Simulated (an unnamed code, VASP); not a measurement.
# Cross-check of Si55C36O52 (amorphous SiO2 against SiC(0001), +14 O) between VASP and the unnamed code

One calculation is typed for both programs; each brings its own data sets and cutoff. How far apart do they land? The structure shown is the end of the unnamed-code relaxation below.

Main program and level: unnamed code; plane waves, with VASP 6.6.1 beside it; single point at PBE.

## 1. Set-up

The cell holds 143 atoms: 55 Si, 36 C and 52 O. Its edges and angles: a = 9.270 Å, b = 10.704 Å, c = 17.589 Å, α = 90.0°, β = 90.0°, γ = 90.0°. It derives from SiC (6 planes of 4H-SiC(0001)). A slab of 6 planes of 4H-SiC(0001) (starting lattice constant a = 3.09 A, c = 10.11 A), 9.27 x 10.70 A in plane. 71 atoms (19 Si, 52 O) packed at random between the slab and its periodic image at 2.2 g/cm^3 (a layer of 10.4 A) and pushed apart as soft spheres. Langevin MD at fixed cell with the MACE-MP-0b2 small potential (Batatia et al., arXiv:2401.00096), steps of 1.5 fs: 0.63 ps at 3200 K with the crystal held, 3200 to 1100 K in 1.8 ps with the crystal held, 1100 to 300 K in 0.9 ps with its inner planes held; soft walls kept the melt out of the crystal while it was held. Then all atoms and the cell's height relaxed. The structure's axis is c.

## 2. The unnamed code: relaxation, PBE

The unnamed code runs on its default PAW (the set named soft_2) files.

This run makes the geometry at which the two programs are then compared.

Contents of input.yaml:

```yaml
crystal:
  lattice:
    - [9.27, 0.0, 0.0]
    - [0.0, 10.70407, 0.0]
    - [0.0, 0.0, 17.65911]
  atoms:
    - { symbol: Si, position: [0.00463, 0.99703, 0.04961] }
    - { symbol: Si, position: [0.99603, 0.99567, 0.3244] }
    - { symbol: Si, position: [0.00666, 0.16519, 0.18425] }
    - { symbol: C, position: [0.00623, 0.99843, 0.21604] }
    - { symbol: C, position: [0.0098, 0.16605, 0.07485] }
    - { symbol: C, position: [0.16602, 0.0762, 0.36307] }
    - { symbol: Si, position: [0.18062, 0.25189, 0.04291] }
    - { symbol: Si, position: [0.1742, 0.25131, 0.33157] }
    - { symbol: Si, position: [0.16919, 0.41508, 0.18735] }
    - { symbol: C, position: [0.17185, 0.24645, 0.22163] }
    - { symbol: C, position: [0.17175, 0.41723, 0.07842] }
    - { symbol: C, position: [0.00952, 0.33476, 0.36038] }
    - { symbol: Si, position: [0.00177, 0.4962, 0.03529] }
    - { symbol: Si, position: [0.01103, 0.50188, 0.33457] }
    - { symbol: Si, position: [0.99972, 0.66465, 0.18225] }
    - { symbol: C, position: [0.00372, 0.50175, 0.2225] }
    - { symbol: C, position: [0.99609, 0.66511, 0.07328] }
    - { symbol: C, position: [0.16934, 0.59874, 0.37313] }
    - { symbol: Si, position: [0.16425, 0.74097, 0.03614] }
    - { symbol: Si, position: [0.16213, 0.75063, 0.32001] }
    - { symbol: Si, position: [0.17005, 0.91285, 0.18224] }
    - { symbol: C, position: [0.16814, 0.74691, 0.21521] }
    - { symbol: C, position: [0.17106, 0.90987, 0.07361] }
    - { symbol: C, position: [0.00016, 0.83204, 0.35321] }
    - { symbol: Si, position: [0.3405, 0.99487, 0.04383] }
    - { symbol: Si, position: [0.3338, 0.9921, 0.32638] }
    - { symbol: Si, position: [0.339, 0.16334, 0.18895] }
    - { symbol: C, position: [0.33526, 0.99474, 0.22102] }
    - { symbol: C, position: [0.33843, 0.16003, 0.08218] }
    - { symbol: C, position: [0.49977, 0.0774, 0.36538] }
[... 107 atom lines left out ...]
    - { symbol: O, position: [0.50199, 0.19107, 0.56549] }
    - { symbol: O, position: [0.73883, 0.73907, 0.57577] }
    - { symbol: O, position: [0.6485, 0.81608, 0.44483] }
    - { symbol: O, position: [0.74391, 0.23973, 0.80426] }
    - { symbol: O, position: [0.65082, 0.47951, 0.94875] }
    - { symbol: O, position: [0.00185, 0.49122, 0.94606] }
kpoints:
  mp_grid: { grid: [1, 1, 1] }
hamiltonian:
  xc: pbe
scf:
  occupations: { method: fermi_dirac, width: 0.025 }
output:
  forces: true
relax:
  f_tol: 0.08
  max_steps: 90
  cell: { fix: [a, b, alpha, beta, gamma] }
```

Run with:

```console
$ dft run input.yaml --threads 4 --pin off --max-ram 8192MiB --backend cpu --events-out ev --progress --plain --runs-dir out
```

Numbers of over 12 decimals in the logs are rounded to 6 here.

The program printed:

```text
Engine: dft, aarch64-unknown-linux-gnu
Pseudopotentials: kind: paw
Pseudopotential: Si, paw, valence charge 4, recommended cutoff 420 eV (normal), Si.paw
Pseudopotential: C, paw, valence charge 4, recommended cutoff 420 eV (normal), C.paw
Pseudopotential: O, paw, valence charge 6, recommended cutoff 420 eV (normal), O.paw
Functional definition: PBE
  parameter kappa = 0.804
  parameter beta = 0.066725
  exchange = pbe_x(kappa = kappa, mu = beta*pi^2/3)
  correlation = pbe_c(beta = beta)
Crystal: 143 atoms, lattice volume = 1752.256 Å³
Basis set: ecut = 420 eV, 34275 PW (Γ), exchange–correlation on 128×144×240 points (8 copies of the dense FFT grid, shifted against one another)
Bands: 481, of which v1, the nominal top of the filled ones, is band 338 counted from 1 (337 counted from 0)
Symmetry: 1 space group operations
Space group: P1 (ITA 1), of the structure as read, at distance tolerance 1.2e-4 Å
k-points: 1
Non-local potential: Si, projectors of the file, l = 0: 2, l = 1: 2, l = 2: 2
Non-local potential: C, projectors of the file, l = 0: 2, l = 1: 2, l = 2: 1
Non-local potential: O, projectors of the file, l = 0: 2, l = 1: 2, l = 2: 1
PAW form: soft (Blöchl's): semilocal exchange-correlation on the pseudo side does not see the compensation charge
PAW one-centre angular grid: Si, 110 points (default); XC on 64 Gauss nodes
PAW one-centre angular grid: C, 110 points (default); XC on 64 Gauss nodes
PAW one-centre angular grid: O, 110 points (default); XC on 64 Gauss nodes
Initial density: superposition of atomic densities (neutral atoms: chi_scale 0, normalization atom), corrected by the library's trained network
Initial wavefunctions: pseudopotential atomic-orbital guess
Functional: x = pbe(κ = 0.804, μ = 0.219515), c = pbe(β = 0.066725)
SCF iter   1: F=—  HF=-73540.218321 eV  |F-HF|=—  |Δ(HF+E_count)|=         —  Δρ=3.68e-2  dr2=5.04e1  ethr=1.77e-3  ⟨swp⟩=7.0  Hψ=2125  notcnv=0  defer=127
preconditioner: auto → LDOS  [metal: Δε(μ)=0.034 eV  Ē_g=13.775 eV  σ=0.025 eV  W_gap=0.32  n_scr=376 (ndim 8)  ℏωp=23.0 eV  f_vac=0.107  D(μ)=45.63/eV (n_scr^D=304)  β→1.0]
SCF iter   2: F=—  HF=-73539.306777 eV  |F-HF|=—  |Δ(HF+E_count)|=   9.12e-1  Δρ=3.24e-2  dr2=3.43e1  ethr=1.77e-3  ⟨swp⟩=2.0  Hψ=903  notcnv=0  defer=132
SCF iter   3: F=—  HF=-73538.278262 eV  |F-HF|=—  |Δ(HF+E_count)|=    1.03e0  Δρ=2.05e-2  dr2=1.18e1  ethr=1.77e-3  ⟨swp⟩=2.0  Hψ=557  notcnv=0  defer=132
SCF iter   4: F=—  HF=-73538.922573 eV  |F-HF|=—  |Δ(HF+E_count)|=   6.44e-1  Δρ=4.08e-2  dr2=4.88e1  ethr=1.74e-3  ⟨swp⟩=2.0  Hψ=628  notcnv=0  defer=132  recentre
SCF iter   5: F=—  HF=-73538.197723 eV  |F-HF|=—  |Δ(HF+E_count)|=   7.25e-1  Δρ=2.17e-2  dr2=1.48e1  ethr=1.74e-3  ⟨swp⟩=1.0  Hψ=554  notcnv=0  defer=132
SCF iter   6: F=—  HF=-73537.960630 eV  |F-HF|=—  |Δ(HF+E_count)|=   2.37e-1  Δρ=1.48e-2  dr2=6.68e0  ethr=1.74e-3  ⟨swp⟩=1.0  Hψ=349  notcnv=0  defer=132
SCF iter   7: F=—  HF=-73538.009775 eV  |F-HF|=—  |Δ(HF+E_count)|=   4.91e-2  Δρ=2.07e-2  dr2=1.41e1  ethr=9.88e-4  ⟨swp⟩=1.0  Hψ=349  notcnv=0  defer=132
SCF iter   8: F=—  HF=-73537.929803 eV  |F-HF|=—  |Δ(HF+E_count)|=   8.00e-2  Δρ=1.66e-2  dr2=7.95e0  ethr=9.88e-4  ⟨swp⟩=1.0  Hψ=554  notcnv=0  defer=132
SCF iter   9: F=—  HF=-73537.900524 eV  |F-HF|=—  |Δ(HF+E_count)|=   2.93e-2  Δρ=1.06e-2  dr2=4.15e0  ethr=9.88e-4  ⟨swp⟩=1.0  Hψ=349  notcnv=0  defer=132
SCF iter  10: F=—  HF=-73537.902689 eV  |F-HF|=—  |Δ(HF+E_count)|=   2.17e-3  Δρ=1.31e-2  dr2=4.95e0  ethr=6.13e-4  ⟨swp⟩=1.0  Hψ=349  notcnv=0  defer=132
SCF iter  11: F=—  HF=-73537.895361 eV  |F-HF|=—  |Δ(HF+E_count)|=   7.33e-3  Δρ=1.03e-2  dr2=3.24e0  ethr=6.13e-4  ⟨swp⟩=1.0  Hψ=349  notcnv=0  defer=132
SCF iter  12: F=—  HF=-73537.873961 eV  |F-HF|=—  |Δ(HF+E_count)|=   2.14e-2  Δρ=4.44e-3  dr2=6.16e-1  ethr=4.79e-4  ⟨swp⟩=1.0  Hψ=349  notcnv=0  defer=132
SCF iter  13: F=—  HF=-73537.871419 eV  |F-HF|=—  |Δ(HF+E_count)|=   2.54e-3  Δρ=3.67e-3  dr2=4.40e-1  ethr=9.12e-5  ⟨swp⟩=1.0  Hψ=349  notcnv=0  defer=132
SCF iter  14: F=—  HF=-73537.869921 eV  |F-HF|=—  |Δ(HF+E_count)|=   1.50e-3  Δρ=2.82e-3  dr2=2.11e-1  ethr=6.51e-5  ⟨swp⟩=1.0  Hψ=349  notcnv=0  defer=132
SCF iter  15: F=—  HF=-73537.868811 eV  |F-HF|=—  |Δ(HF+E_count)|=   1.11e-3  Δρ=1.25e-3  dr2=3.72e-2  ethr=3.12e-5  ⟨swp⟩=1.0  Hψ=554  notcnv=0  defer=132
SCF iter  16: F=—  HF=-73537.868443 eV  |F-HF|=—  |Δ(HF+E_count)|=   3.68e-4  Δρ=7.34e-4  dr2=9.11e-3  ethr=5.50e-6  ⟨swp⟩=1.0  Hψ=349  notcnv=0  defer=132
SCF iter  17: F=—  HF=-73537.868119 eV  |F-HF|=—  |Δ(HF+E_count)|=   3.24e-4  Δρ=4.10e-4  dr2=4.10e-3  ethr=1.35e-6  ⟨swp⟩=1.0  Hψ=349  notcnv=0  defer=132
SCF iter  18: F=—  HF=-73537.868078 eV  |F-HF|=—  |Δ(HF+E_count)|=   4.04e-5  Δρ=3.33e-4  dr2=2.24e-3  ethr=6.07e-7  ⟨swp⟩=1.0  Hψ=349  notcnv=0  defer=132
[...]
- { symbol: Si, position: [0.342859, 0.500260, 0.043089] }
    - { symbol: Si, position: [0.330832, 0.505355, 0.340406] }
    - { symbol: Si, position: [0.336273, 0.664390, 0.183410] }
    - { symbol: C, position: [0.335035, 0.499995, 0.224690] }
    - { symbol: C, position: [0.334343, 0.666500, 0.076857] }
    - { symbol: C, position: [0.501569, 0.584158, 0.352592] }
    - { symbol: Si, position: [0.500347, 0.750941, 0.043443] }
    - { symbol: Si, position: [0.500661, 0.747301, 0.323703] }
    - { symbol: Si, position: [0.502745, 0.915789, 0.186814] }
    - { symbol: C, position: [0.504128, 0.747743, 0.217228] }
    - { symbol: C, position: [0.504099, 0.916362, 0.081105] }
    - { symbol: C, position: [0.333657, 0.826414, 0.360140] }
    - { symbol: Si, position: [0.670872, 0.999441, 0.046698] }
    - { symbol: Si, position: [0.669586, 1.000863, 0.332089] }
    - { symbol: Si, position: [0.672697, 0.165267, 0.187693] }
    - { symbol: C, position: [0.669175, 0.996748, 0.223431] }
    - { symbol: C, position: [0.674037, 0.165302, 0.079793] }
    - { symbol: C, position: [0.836357, 0.085467, 0.351211] }
    - { symbol: Si, position: [0.837580, 0.247026, 0.037503] }
    - { symbol: Si, position: [0.842777, 0.252807, 0.329194] }
    - { symbol: Si, position: [0.839054, 0.415934, 0.183490] }
    - { symbol: C, position: [0.841027, 0.248461, 0.219032] }
    - { symbol: C, position: [0.836692, 0.412708, 0.074636] }
    - { symbol: C, position: [0.684077, 0.339220, 0.367272] }
    - { symbol: Si, position: [0.667493, 0.493268, 0.040645] }
    - { symbol: Si, position: [0.666717, 0.502329, 0.326095] }
    - { symbol: Si, position: [0.669319, 0.664128, 0.180571] }
    - { symbol: C, position: [0.671579, 0.497717, 0.218615] }
    - { symbol: C, position: [0.669096, 0.664563, 0.071517] }
    - { symbol: C, position: [0.828601, 0.582781, 0.367067] }
    - { symbol: Si, position: [0.831722, 0.754838, 0.032893] }
    - { symbol: Si, position: [0.831085, 0.749788, 0.330640] }
    - { symbol: Si, position: [0.834383, 0.913203, 0.187212] }
    - { symbol: C, position: [0.833583, 0.746207, 0.220645] }
    - { symbol: C, position: [0.836487, 0.915157, 0.080840] }
    - { symbol: C, position: [0.661298, 0.829866, 0.367682] }
    - { symbol: Si, position: [0.451112, 0.047117, 0.533441] }
    - { symbol: Si, position: [0.199606, 0.702858, 0.468271] }
    - { symbol: Si, position: [0.127140, 0.979449, 0.515880] }
    - { symbol: Si, position: [0.162091, 0.213236, 0.774575] }
    - { symbol: Si, position: [0.526336, 0.325584, 0.595577] }
    - { symbol: Si, position: [0.915729, 0.523949, 0.663905] }
[...]
- { symbol: Si, position: [0.183181, 0.717502, 0.849368] }
    - { symbol: Si, position: [0.864121, 0.175711, 0.860363] }
    - { symbol: Si, position: [0.756326, 0.273002, 0.714843] }
    - { symbol: Si, position: [0.367786, 0.569792, 0.593312] }
    - { symbol: Si, position: [0.510005, 0.487429, 0.890526] }
    - { symbol: Si, position: [0.219047, 0.503199, 0.735035] }
    - { symbol: Si, position: [0.432069, 0.876243, 0.892732] }
    - { symbol: Si, position: [0.974958, 0.054997, 0.665687] }
    - { symbol: O, position: [0.838181, 0.232044, 0.945437] }
    - { symbol: O, position: [0.594192, 0.294731, 0.679033] }
    - { symbol: O, position: [0.299445, 0.159323, 0.824997] }
    - { symbol: O, position: [0.621559, 0.526759, 0.807144] }
    - { symbol: O, position: [0.898381, 0.491903, 0.571205] }
    - { symbol: O, position: [0.776324, 0.811165, 0.805414] }
    - { symbol: O, position: [0.113771, 0.075923, 0.442869] }
    - { symbol: O, position: [0.158858, 0.730163, 0.941886] }
    - { symbol: O, position: [0.540668, 0.927050, 0.567719] }
    - { symbol: O, position: [0.642232, 0.416292, 0.552805] }
    - { symbol: O, position: [0.052263, 0.768762, 0.798491] }
    - { symbol: O, position: [0.434433, 0.366259, 0.849527] }
    - { symbol: O, position: [0.862716, 0.022813, 0.858223] }
    - { symbol: O, position: [0.229347, 0.614014, 0.541094] }
    - { symbol: O, position: [0.490031, 0.766652, 0.951057] }
    - { symbol: O, position: [0.497708, 0.045565, 0.445259] }
    - { symbol: O, position: [0.374641, 0.515651, 0.952419] }
    - { symbol: O, position: [0.347643, 0.783703, 0.439773] }
    - { symbol: O, position: [0.219392, 0.263407, 0.950105] }
    - { symbol: O, position: [0.842540, 0.158069, 0.670693] }
    - { symbol: O, position: [0.848665, 0.821204, 0.564344] }
    - { symbol: O, position: [0.120131, 0.116601, 0.705505] }
    - { symbol: O, position: [0.869425, 0.661465, 0.697272] }
    - { symbol: O, position: [0.00999436, 0.032880, 0.575276] }
[...]
- { symbol: O, position: [0.019255, 0.224841, 0.827932] }
    - { symbol: O, position: [0.765785, 0.333777, 0.441411] }
    - { symbol: O, position: [0.487530, 0.187122, 0.562736] }
    - { symbol: O, position: [0.736785, 0.750738, 0.582504] }
    - { symbol: O, position: [0.652674, 0.808542, 0.447987] }
    - { symbol: O, position: [0.739773, 0.233847, 0.803822] }
    - { symbol: O, position: [0.650220, 0.477148, 0.948190] }
    - { symbol: O, position: [-0.000859776, 0.489094, 0.945281] }
```

Wall time 11 min (4 threads of Arm Neoverse V1, shared host); peak memory 2.5 GiB.

## 3. VASP: single point, PBE

The same cell, functional, mesh and smearing now go to VASP, with its own data sets and cutoff.

Lines of VASP's logs that name or quote its potential files are left out.

Contents of INCAR:

```
SYSTEM = Si55C36O52
PREC = Accurate
ENCUT = 520
EDIFF = 1E-05
NELM = 100
ISMEAR = -1
SIGMA = 0.025
LREAL = Auto
ALGO = Fast
GGA = PE
NBANDS = 438
LORBIT = 11
LWAVE = .FALSE.
LCHARG = .FALSE.
ISIF = 2
```

Contents of POSCAR:

```
Si55C36O52
1.0
    9.2700000000      0.0000000000      0.0000000000
    0.0000000000     10.7040700000      0.0000000000
    0.0000000000      0.0000000000     17.5889930000
Si C O
55 36 52
Direct
    0.0045800000      0.9993900000      0.0658800000
    0.9995500000      0.0025300000      0.3221800000
    0.0075900000      0.1702800000      0.1829300000
    0.1829100000      0.2543100000      0.0414800000
    0.1742500000      0.2522400000      0.3329600000
    0.1703000000      0.4176900000      0.1865500000
    0.0027400000      0.4975400000      0.0348700000
    0.0052800000      0.5091300000      0.3353600000
    0.9988700000      0.6656700000      0.1801300000
    0.1658900000      0.7410600000      0.0349900000
    0.1630200000      0.7528600000      0.3200000000
    0.1733000000      0.9131500000      0.1821400000
    0.3418900000      0.9965400000      0.0410500000
    0.3322700000      0.9978400000      0.3319100000
    0.3398600000      0.1642800000      0.1896700000
    0.5045700000      0.2416200000      0.0458900000
    0.5047700000      0.2541700000      0.3401800000
    0.5021500000      0.4128700000      0.1888700000
    0.3428600000      0.5002600000      0.0430900000
    0.3308300000      0.5053500000      0.3404100000
    0.3362700000      0.6643900000      0.1834100000
    0.5003500000      0.7509400000      0.0434400000
    0.5006600000      0.7473000000      0.3237000000
    0.5027500000      0.9157900000      0.1868100000
    0.6708700000      0.9994400000      0.0467000000
    0.6695900000      0.0008600000      0.3320900000
    0.6727000000      0.1652700000      0.1876900000
    0.8375800000      0.2470300000      0.0375000000
    0.8427800000      0.2528100000      0.3291900000
    0.8390500000      0.4159300000      0.1834900000
[... 107 atom lines left out ...]
    0.4875300000      0.1871200000      0.5627400000
    0.7367900000      0.7507400000      0.5825000000
    0.6526700000      0.8085400000      0.4479900000
    0.7397700000      0.2338500000      0.8038200000
    0.6502200000      0.4771500000      0.9481900000
    0.9991400000      0.4890900000      0.9452800000
```

Contents of KPOINTS:

```
Automatic mesh
0
Gamma
1 1 1
0 0 0
```

Potentials, in the order of the species: Si, C and O (PBE family, release 64).

Run with:

```console
$ export OMP_NUM_THREADS=5
$ mpirun -np 1 vasp_gam
```

The program printed:

```text
[banner, memory and clock lines left out]
running    1 mpi-ranks, on    1 nodes
[...]
Offloading initialized ...    1 GPUs detected
[...]
LDA part: xc-table for (Slater+PW92), standard interpolation
 POSCAR, INCAR and KPOINTS ok, starting setup
[...]
entering main loop
       N       E                     dE             d eps       ncg     rms          rms(c)
DAV:   1     0.541027703091E+04    0.54103E+04   -0.38345E+05   876   0.150E+03
DAV:   2    -0.636599963053E+03   -0.60469E+04   -0.57862E+04  1082   0.342E+02
DAV:   3    -0.116891009477E+04   -0.53231E+03   -0.52551E+03  1048   0.104E+02
DAV:   4    -0.118352022606E+04   -0.14610E+02   -0.14522E+02  1048   0.185E+01
[...]
RMM:  35    -0.104696492459E+04    0.25048E-04   -0.10917E-05   648   0.639E-03    0.439E-02
RMM:  36    -0.104696493702E+04   -0.12430E-04   -0.36888E-06   609   0.422E-03    0.583E-02
RMM:  37    -0.104696493151E+04    0.55134E-05   -0.13549E-06   529   0.234E-03
   1 F= -.10469649E+04 E0= -.10469083E+04  d E =-.113244E+00
```

Parts of OUTCAR (step 3):

```text
  FREE ENERGIE OF THE ION-ELECTRON SYSTEM (eV)
  ---------------------------------------------------
  free  energy   TOTEN  =     -1046.9649315084 eV

  energy  without entropy=    -1046.8516871757  energy(sigma->0) =    -1046.90830934
```

The gap is under twice the smearing width, so the edge states are partly filled and the run can't tell a small gap from a semimetal.

## 4. Comparison

Known differences besides the potentials themselves: the cutoff is 420 eV in the unnamed code and 520 eV in VASP (PREC = Accurate, projectors in real space); VASP leaves aspherical gradient terms in its spheres out (LASPH is not set), the unnamed code keeps them. Total energies have different zeros and are not compared.

Both answers:

```
      quantity  unnamed  VASP  difference
pressure (GPa)    0.63  0.75       -0.12
```

Forces on 7 of the 143 atoms, those with the largest forces and the largest differences (eV/Å; atoms numbered as in POSCAR):

```
atom        unnamed x, y, z           VASP x, y, z
 Si7   0.003, 0.002, -0.001    0.001, 0.008, 0.158
 O95   -0.021, 0.016, 0.005  0.225, -0.168, -0.141
O112  -0.010, -0.005, 0.005   0.355, 0.237, -0.087
O123  0.058, -0.065, -0.015   -0.855, 0.960, 0.335
O129   0.014, -0.008, 0.000   -0.192, 0.260, 0.048
O131   -0.043, 0.059, 0.007  0.875, -0.962, -0.342
O139   0.021, 0.001, -0.001  -0.303, -0.239, 0.107
```

The forces differ by 106 meV/Å r.m.s., where the r.m.s. force is 0.012 eV/Å in the unnamed code and 0.101 eV/Å in VASP: the cell lies near the minimum of the unnamed code, so a percentage would say little (all taken over all components). VASP's last cycles still show a density residual of 6e-03, so its state may not be settled.

## 5. What came out

* r.m.s. force difference (single point, PBE): 106 meV/Å

**Reading.** The r.m.s. force difference is 106 meV/Å (single point, PBE), beyond the 12 meV/Å picked in this series as the mark of a large difference. What causes the difference of the single point, PBE pair stays open here. How closely two codes agree says nothing of how well the functional describes the real material.

[Lines on the potential files, build, host, timing and source positions are cut from VASP's logs without a mark.]

[Logs are printed without paths, hosts, clocks, repeated set-up lines and the standing remarks that a program may print on its own settings, such as how far it seeks lower states.]

[Hosts, paths, dates, database ids (printed as entryN), source tags and the programs' standing remarks are cut or masked in the printed files.]
